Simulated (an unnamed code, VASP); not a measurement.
**Cross-check of BaS between VASP and the unnamed code**

Aim: how closely do two programs agree when they are given the same cell, functional and k mesh? The cell is taken from a series of VASP runs on this material, whose earlier steps may have relaxed, scaled or displaced it; both programs get it as it stands.

Method: plane waves, with VASP 6.6.1 beside it; relaxation of cell and atoms at LDA, in the unnamed code.

## 1. Starting point

Symmetry: Fm-3m, No. 225, cubic system. Conventional cell: a = 6.303 Å, b = 6.303 Å, c = 6.303 Å, α = 90.00°, β = 90.00°, γ = 90.00°. Ba has 6 S at 3.15 Å nearest. Nearest to S lie 6 Ba at 3.15 Å. Farther neighbours and most contacts between anions are not listed.

Structure file:

```cif
data_structure
_symmetry_space_group_name_H-M 'P 1'
_symmetry_Int_Tables_number 1
_cell_length_a 4.4567
_cell_length_b 4.4567
_cell_length_c 4.4567
_cell_angle_alpha 60.000
_cell_angle_beta 60.000
_cell_angle_gamma 60.000
_cell_volume 62.59
loop_
_atom_site_label
_atom_site_type_symbol
_atom_site_fract_x
_atom_site_fract_y
_atom_site_fract_z
_atom_site_occupancy
Ba1 Ba 0.00000 0.00000 0.00000 1
S2 S 0.50000 0.50000 0.50000 1
```

## 2. VASP: relaxation of cell and atoms, LDA

The relaxed volume is the usual yardstick between codes: its relative difference is about their pressure difference at one cell divided by the bulk modulus.

Lines of VASP's logs that name or quote its potential files are left out.

Input file INCAR:

```
SYSTEM = BaS
PREC = Accurate
ENCUT = 450
EDIFF = 1E-06
NELM = 100
ISMEAR = 0
SIGMA = 0.03
LREAL = .FALSE.
ALGO = Normal
GGA = CA
NBANDS = 14
LORBIT = 11
LWAVE = .FALSE.
LCHARG = .FALSE.
KPAR = 4
IBRION = 2
NSW = 50
ISIF = 3
EDIFFG = -0.006
```

Input file POSCAR:

```
BaS
1.0
    0.0000000000      3.1513389339      3.1513389339
    3.1513389339      0.0000000000      3.1513389339
    3.1513389339      3.1513389339      0.0000000000
Ba S
1 1
Direct
    0.0000000000      0.0000000000      0.0000000000
    0.5000000000      0.5000000000      0.5000000000
```

Input file KPOINTS:

```
Automatic mesh
0
Gamma
6 6 6
0 0 0
```

The projector-augmented-wave data sets are Ba_sv and S (LDA family, release 64).

Command:

```console
$ mpirun -np 4 vasp_std
```

Numbers of over 12 decimals in the logs are rounded to 6 here.

Log:

```text
[banner, memory and clock lines left out]
running    4 mpi-ranks, on    1 nodes
 distrk:  each k-point on    1 cores,    4 groups
 distr:  one band on    1 cores,    1 groups

 POSCAR found type information on POSCAR BaS
 POSCAR found :  2 types and       2 ions
 LDA part: xc-table for (Slater(with rela. corr.)+CA(PZ))
 , standard interpolation
 POSCAR, INCAR and KPOINTS ok, starting setup
 FFT: planning ... GRIDC
 FFT: planning ... GRID_SOFT
 FFT: planning ... GRID
 WAVECAR not read
 entering main loop
       N       E                     dE             d eps       ncg     rms          rms(c)
DAV:   1     0.761529617970E+02    0.76153E+02   -0.65008E+03   448   0.898E+02
DAV:   2    -0.734208538048E+01   -0.83495E+02   -0.76803E+02   580   0.170E+02
DAV:   3    -0.116056805372E+02   -0.42636E+01   -0.42244E+01   626   0.406E+01
DAV:   4    -0.116906166189E+02   -0.84936E-01   -0.84906E-01   556   0.554E+00
DAV:   5    -0.116920166214E+02   -0.14000E-02   -0.14000E-02   664   0.576E-01    0.513E+00
DAV:   6    -0.112024452860E+02    0.48957E+00   -0.78327E-01   520   0.514E+00    0.359E+00
DAV:   7    -0.111794930081E+02    0.22952E-01   -0.15753E-01   578   0.216E+00    0.200E+00
DAV:   8    -0.111750869934E+02    0.44060E-02   -0.20144E-02   508   0.851E-01    0.176E-01
DAV:   9    -0.111741786687E+02    0.90832E-03   -0.30224E-03   526   0.337E-01    0.134E-01
DAV:  10    -0.111743388337E+02   -0.16016E-03   -0.25486E-04   520   0.117E-01    0.301E-02
DAV:  11    -0.111743215182E+02    0.17315E-04   -0.63392E-05   556   0.473E-02    0.153E-02
DAV:  12    -0.111743222432E+02   -0.72501E-06   -0.55032E-06   510   0.140E-02
   1 F= -.11174322E+02 E0= -.11174322E+02  d E =-.111743E+02
 curvature:   0.00 expect dE= 0.000E+00 dE for cont linesearch  0.000E+00
 trial: gam= 0.00000 g(F)=  0.361E-60 g(S)=  0.554E-07 ort = 0.000E+00 (trialstep = 0.100E+01)
 search vector abs. value=  0.555E-07
 reached required accuracy - stopping structural energy minimisation
```

OUTCAR, selected parts (step 2):

```text
ion  position               nearest neighbor table
   1  0.000  0.000  0.000-   2 3.15   2 3.15   2 3.15   2 3.15   2 3.15   2 3.15
   2  0.500  0.500  0.500-   1 3.15   1 3.15   1 3.15   1 3.15   1 3.15   1 3.15

  LATTYP: Found a face centered cubic cell.
 ALAT       =     6.3026778678

 Subroutine GETGRP returns: Found 48 space group operations
 (whereof 48 operations were pure point group operations)

The static configuration has the point symmetry O_h .

 Found     16 irreducible k-points:

   k-points           NKPTS =     16   k-points in BZ     NKDIM =     16   number of bands    NBANDS=     14

   dimension x,y,z NGX =    32 NGY =   32 NGZ =   32
   dimension x,y,z NGXF=    64 NGYF=   64 NGZF=   64

   ENCUT  =  450.0 eV  33.07 Ry    5.75 a.u.   7.71  7.71  7.71*2*pi/ulx,y,z

   NELECT =      16.0000    total number of electrons

 k-points in reciprocal lattice and weights: Automatic mesh
   0.00000000  0.00000000  0.00000000       0.005
   0.16666667  0.00000000  0.00000000       0.037
   0.33333333  0.00000000  0.00000000       0.037
   0.50000000  0.00000000  0.00000000       0.019
   0.16666667  0.16666667  0.00000000       0.028
   0.33333333  0.16666667  0.00000000       0.111
   0.50000000  0.16666667  0.00000000       0.111
  -0.33333333  0.16666667  0.00000000       0.111
  -0.16666667  0.16666667  0.00000000       0.056
[...]
-0.33333333  0.33333333  0.16666667       0.111
  -0.33333333  0.50000000  0.16666667       0.056

 average (electrostatic) potential at core
       1 -35.7086       2 -88.1574

 E-fermi :   1.6690

 k-point     1 :       0.0000    0.0000    0.0000
  band No.  band energies     occupation
    ...
      4      -9.4913      2.00000
      5      -8.9197      2.00000
      6       1.4589      2.00000
      7       1.4589      2.00000
      8       1.4589      2.00000
      9       4.9679      0.00000
     10       5.1590      0.00000
     11       5.1590      0.00000
     12       5.1590      0.00000
     13       6.1880      0.00000
    ...

 k-point     2 :       0.1667    0.0000    0.0000
  band No.  band energies     occupation
    ...
      4      -9.5029      2.00000
      5      -8.3205      2.00000
      6       0.7389      2.00000
      7       1.0740      2.00000
      8       1.0740      2.00000
      9       5.2044      0.00000
     10       5.5926      0.00000
     11       5.5926      0.00000
     12       6.0007      0.00000
     13       7.0296      0.00000
    ...

 k-point     3 :       0.3333    0.0000    0.0000
  band No.  band energies     occupation
    ...
      4      -9.5256      2.00000
      5      -7.7010      2.00000
      6      -0.2514      2.00000
      7       0.4961      2.00000
      8       0.4961      2.00000
      9       5.7912      0.00000
     10       6.7503      0.00000
     11       6.7503      0.00000
     12       7.5050      0.00000
     13       8.9016      0.00000
    ...

  Total       -0.0008749     -0.0008749     -0.0008749      0.0000000      0.0000000      0.0000000
  in kB       -0.0223956     -0.0223956     -0.0223956      0.0000000      0.0000000      0.0000000
  external PRESSURE =      -0.0223956 kB  Pullay stress =       0.0000000 kB

  energy-cutoff  :      450.00
  volume of cell :       62.59
      direct lattice vectors                 reciprocal lattice vectors
     0.000000000  3.151338934  3.151338934    -0.158662718  0.158662718  0.158662718
     3.151338934  0.000000000  3.151338934     0.158662718 -0.158662718  0.158662718
     3.151338934  3.151338934  0.000000000     0.158662718  0.158662718 -0.158662718

 POSITION                                       TOTAL-FORCE (eV/Angst)
 -----------------------------------------------------------------------------------
      0.00000      0.00000      0.00000         0.000000     -0.000000      0.000000
      3.15134      3.15134      3.15134        -0.000000      0.000000     -0.000000
 -----------------------------------------------------------------------------------
    total drift:                                0.000000     -0.000000     -0.000000

  FREE ENERGIE OF THE ION-ELECTRON SYSTEM (eV)
  ---------------------------------------------------
  free  energy   TOTEN  =       -11.1743222432 eV

  energy  without entropy=      -11.1743222432  energy(sigma->0) =      -11.17432224

 reached required accuracy - stopping structural energy minimisation

 total charge
# of ion       s       p       d       tot
------------------------------------------
    1        2.012   5.608   0.308   7.928
    2        1.323   2.420   0.000   3.743
--------------------------------------------------
tot          3.335   8.027   0.308  11.671

[... 3 further parts left out ...]
```

CONTCAR:

```
BaS
   1.00000000000000
     0.0000000000000000    3.1513389339000000    3.1513389339000000
     3.1513389339000000    0.0000000000000000    3.1513389339000000
     3.1513389339000000    3.1513389339000000    0.0000000000000000
  Ba              S
     1     1
Direct
     0.0000000000000000    0.0000000000000000    0.0000000000000000
     0.5000000000000000    0.5000000000000000    0.5000000000000000
```

Harder data sets than Ba_sv exist (the GW ones), and pressures, volumes and forces can shift noticeably with them.

## 3. The unnamed code: relaxation of cell and atoms, LDA

The unnamed code runs on its default PAW (the set named soft_2) files.

The same cell, functional (in two slightly different forms), mesh and smearing now go to the unnamed code, which takes its cutoff from its data sets.

Input file input.yaml:

```yaml
crystal:
  lattice:
    - [0.0, 3.1513389339, 3.1513389339]
    - [3.1513389339, 0.0, 3.1513389339]
    - [3.1513389339, 3.1513389339, 0.0]
  atoms:
    - { symbol: Ba, position: [0.0, 0.0, 0.0] }
    - { symbol: S, position: [0.5, 0.5, 0.5] }
hamiltonian:
  xc: lda
  pseudopotentials: { kind: paw }
kpoints:
  mp_grid: { grid: [6, 6, 6] }
scf:
  occupations: { method: gaussian, width: 0.03 }
relax:
  f_tol: 0.01
  max_steps: 60
  cell: { stress_tol: 0.05 }
output:
  forces: true
  stress: true
  write_density: true
  write_potential: true
  elf: true
  volumetric_format: npy
```

Command:

```console
$ dft run input.yaml --threads 4 --pin off --max-ram 9216MiB --backend cpu --events-out ev --progress --plain --runs-dir out
```

Log:

```text
Engine: dft, aarch64-unknown-linux-gnu
Pseudopotentials: kind: paw
Pseudopotential: Ba, paw, valence charge 10, recommended cutoff 420 eV (normal), Ba.paw
Pseudopotential: S, paw, valence charge 6, recommended cutoff 420 eV (normal), S.paw
Functional definition: SPW92
  exchange = slater_x
  correlation = pw_c
Crystal: 2 atoms, lattice volume = 62.591 Å³
Basis set: ecut = 420 eV, 1243 PW (Γ)
Bands: 12, of which v1, the nominal top of the filled ones, is band 8 counted from 1 (7 counted from 0)
Symmetry: 48 space group operations
Space group: Fm-3m (ITA 225), of the structure as read, at distance tolerance 4.0e-5 Å
k-points: 16 of 216
Non-local potential: Ba, projectors of the file, l = 0: 3, l = 1: 2, l = 2: 2, l = 3: 2
Non-local potential: S, projectors of the file, l = 0: 2, l = 1: 2, l = 2: 2
PAW form: soft (Blöchl's): semilocal exchange-correlation on the pseudo side does not see the compensation charge
PAW frozen core: Ba, regenerated for the run's functional, and the local potential with it (the file was generated under x = pbe(κ = 0.804, μ = 0.219515), c = pbe(β = 0.066725))
PAW frozen core: S, regenerated for the run's functional, and the local potential with it (the file was generated under x = pbe(κ = 0.804, μ = 0.219515), c = pbe(β = 0.066725))
PAW one-centre angular grid: Ba, 194 points (default); XC on 64 Gauss nodes
PAW one-centre angular grid: S, 110 points (default); XC on 64 Gauss nodes
Initial density: superposition of atomic densities (neutral atoms: chi_scale 0, normalization atom), corrected by the library's trained network
Initial wavefunctions: pseudopotential atomic-orbital guess
Functional: x = slater, c = lda
SCF iter   1: F=—  HF=-6653.466243 eV  |F-HF|=—  |Δ(HF+E_count)|=         —  Δρ=5.42e-3  dr2=3.05e-2  ethr=1.77e-3  ⟨swp⟩=9.4  Hψ=1578  notcnv=0
preconditioner: auto → none  [insulator: Δε(μ)=1.805 eV  Ē_g=11.833 eV  σ=0.030 eV  W_gap=1.00  n_scr=14 (ndim 8)  ℏωp=17.6 eV  f_vac=0.000  D(μ)=0.00/eV (n_scr^D=0)  ε∞_Penn≈3.2]
SCF iter   2: F=—  HF=-6653.457752 eV  |F-HF|=—  |Δ(HF+E_count)|=   8.49e-3  Δρ=2.65e-3  dr2=3.78e-3  ethr=1.91e-4  ⟨swp⟩=3.1  Hψ=492  notcnv=0
SCF iter   3: F=—  HF=-6653.456649 eV  |F-HF|=—  |Δ(HF+E_count)|=   1.10e-3  Δρ=1.17e-3  dr2=5.81e-4  ethr=2.36e-5  ⟨swp⟩=2.0  Hψ=292  notcnv=0
SCF iter   4: F=—  HF=-6653.456516 eV  |F-HF|=—  |Δ(HF+E_count)|=   1.33e-4  Δρ=2.64e-4  dr2=2.22e-5  ethr=3.63e-6  ⟨swp⟩=1.0  Hψ=192  notcnv=0
SCF iter   5: F=—  HF=-6653.456510 eV  |F-HF|=—  |Δ(HF+E_count)|=   6.14e-6  Δρ=3.87e-5  dr2=4.82e-7  ethr=1.39e-7  ⟨swp⟩=1.9  Hψ=261  notcnv=0
SCF iter   6: F=-6653.456509 eV  HF=-6653.456509 eV  |F-HF|=2.95e-8  |Δ(HF+E_count)|=   8.12e-8  Δρ=6.25e-6  dr2=4.38e-8  ethr=6.25e-10  ⟨swp⟩=8.4  Hψ=1166  notcnv=0
SCF 1 converged in 6 iterations: F = -6653.456509 eV  dr2 = 4.38e-8
  greatest PAW one-centre occupation: 0.956 electrons in one spin orbital (limit 2), on the Ba atom at site 0 (counted from 0), in its partial waves of l = 0
relax step   1: F+E_penalty+E_count = -6653.45650946 eV  Δ(F+E_penalty+E_count) = +0.000e0 eV  max|allowed force component| = 3.468e-30 eV/Å  Δτ_max = 0.0000 Å  P = -0.732 GPa  Ω = 62.591 Å³  (6 SCF iters, dr2 threshold 1.00e-7 eV, accepted)
[...]
relax step   2: F+E_penalty+E_count = -6653.45826492 eV  Δ(F+E_penalty+E_count) = -1.755e-3 eV  max|allowed force component| = 1.446e-30 eV/Å  Δτ_max = 0.0000 Å  P = +0.338 GPa  Ω = 61.265 Å³  energy of the carried Pulay correction = +3.536e-5 eV  (5 SCF iters, dr2 threshold 2.00e-7 eV, accepted)
[...]
relax step   3: F+E_penalty+E_count = -6653.45867449 eV  Δ(F+E_penalty+E_count) = -4.096e-4 eV  max|allowed force component| = 1.874e-30 eV/Å  Δτ_max = 0.0000 Å  P = -0.009 GPa  Ω = 61.678 Å³  energy of the carried Pulay correction = +2.428e-5 eV  (4 SCF iters, dr2 threshold 2.00e-7 eV, accepted)
[...]
relax step   4: F+E_penalty+E_count = -6653.45865149 eV  Δ(F+E_penalty+E_count) = +2.300e-5 eV  max|allowed force component| = 1.134e-30 eV/Å  Δτ_max = 0.0000 Å  P = -0.009 GPa  Ω = 61.678 Å³  stress off target by 9.01e-3 GPa  SCF on the basis re-selected at this cell (its energy is not comparable with the rows above)  (6 SCF iters)
basis re-selected at this cell: Δ(F+E_penalty+E_count) = +2.300e-5 eV, ΔP = -0.000 GPa vs the last step (what re-selecting the basis moved, of the pressure what is left beyond the Pulay correction that the steps carried, after the strain that the cell walked since its last selection, with what the two solves' SCF thresholds leave and, on support functions, any second-order correction that the steps lacked; it is no m [...]
SCF converged after 6 iterations
Free energy (F): -6653.458651 eV
Harris-Foulkes:  -6653.458651 eV  (|F-HF|=2.73e-12)
Internal energy: -6653.458651 eV  (E = F + TS)
E sigma→0 (E₀):  -6653.458651 eV
Fermi energy:    7.026359 eV
--- Per-component energies (eV) ---
  E_band       = -45.553599
  E_kinetic    = 277.888826
  E_local      = -384.946756  (includes V_loc(G=0)·N_el)
  E_nonlocal   = 89.445084
  E_hartree    = 120.962077
  E_xc         = -264.774014
  E_vxc        = -225.682946  (∫ρ·V_xc dr)
  E_paw        = -5626.554296  (= ΣΔE_a)
  E_vpaw       = -44.181950  (= ΣTr[D̂ρ^β])
  E_aug_tail   = -0.000001  (compensation charges beyond the density's cutoff)
  E_ewald      = -865.915286
  E_core_change = 0.435713  (= ΣΔE_core)
  E_smearing   = -0.000000  (= −TS)
  E_closure    = -0.000000  (closes the sum)
  Σ components = -6653.458651   (vs F -6653.458651, Δ=0.00e0)
--- Forces (eV/Å), atoms counted from 1 ---
  atom   1  Ba    -0.00000000     0.00000000    -0.00000000
  atom   2  S      0.00000000     0.00000000    -0.00000000
  max |Σ_I F_I| component: 2.66e-30 eV/Å
--- Stress (GPa, compression-positive) ---
       -0.009007      -0.000000      -0.000000
       -0.000000      -0.009007      -0.000000
       -0.000000      -0.000000      -0.009007
  P = ⅓ Tr σ = -0.0090 GPa (-0.090 kbar)
--- Band table (eV; the first three rows and the last of 16) ---
  k-point 0: bands = [... 4 lower, -4.2704, 6.0691, 6.0691, 6.0691, 9.7358, 9.8866, 9.8866, 9.8866]
  k-point 1: bands = [... 4 lower, -3.6120, 5.3759, 5.7088, 5.7088, 9.8826, 10.3014, 10.3014, 10.7628]
  k-point 2: bands = [... 4 lower, -2.9754, 4.4087, 5.1577, 5.1577, 10.4126, 11.4278, 11.4278, 12.2847]
  k-point 15: bands = [... 4 lower, -3.5941, 5.1435, 5.6557, 5.7537, 9.1245, 11.5337, 12.4815, 13.2597]
--- Relaxed structure (3 steps of the walk, 3 accepted, 1 SCFs on fresh bases) ---
  F+E_penalty+E_count = -6653.45865149 eV   max|allowed force component| = 1.134e-30 eV/Å   (the final SCF, on the basis selected at the relaxed cell)
  cell:  # Å, volume = 61.6776 Å³
    - [0, 3.135926, 3.135926]
    - [3.135926, 0, 3.135926]
    - [3.135926, 3.135926, 0]
  atoms:
    - { symbol: Ba, position: [0, 0, 0] }
    - { symbol: S, position: [0.5, 0.5, 0.5] }
```

It took 2.6 s on 4 threads of Arm Neoverse N1, shared host; peak memory 0.32 GiB.

## 4. Comparison

Known differences besides the potentials themselves: the two LDA forms differ slightly; both relaxations stop at a tolerance, which leaves soft axes loose, and VASP keeps its plane-wave basis; the cutoff is 420 eV in the unnamed code and 450 eV in VASP; VASP's log shows a relativistic correction to its local exchange, the unnamed code's none; the unnamed code adds a Pulay correction to the stress that steers its cell, VASP none. Total energies have different zeros and are not compared.

Compared:

```
                                         quantity  unnamed  VASP  difference
                                      volume (Å³)   61.68  62.59     -1.46 %
edge a after relaxation, in the typed setting (Å)   4.435  4.457     -0.49 %
```

The walks stopped with -0.01 GPa left in the unnamed code and 0.00 GPa in VASP; each walk ends within a tolerance, so the volume difference is uncertain by about these residues over the bulk modulus, most in soft cells.

A further unnamed-code single point at VASP's end cell gives -0.73 GPa where VASP has 0.00 GPa.

## 5. What came out

```
difference in volume (relaxation of cell and atoms, LDA) : -1.5 %
```

What this shows: The difference in volume is -1.5 % (relaxation of cell and atoms, LDA), beyond the 1.2 % picked in this series as the mark of a large difference, as far as the stopping tolerances let one tell. A pressure difference of -0.73 GPa at VASP's end cell goes with -1.5 % of volume. Such differences can come from data sets, numerical settings and the points named under the comparisons, not from the functional's error against experiment.

[Lines on the potential files, build, host, timing and source positions are cut from VASP's logs without a mark.]

[Logs are printed without paths, hosts, clocks, repeated set-up lines and the standing remarks that a program may print on its own settings, such as how far it seeks lower states.]

[Hosts, paths, dates, database ids (printed as entryN), source tags and the programs' standing remarks are cut or masked in the printed files.]
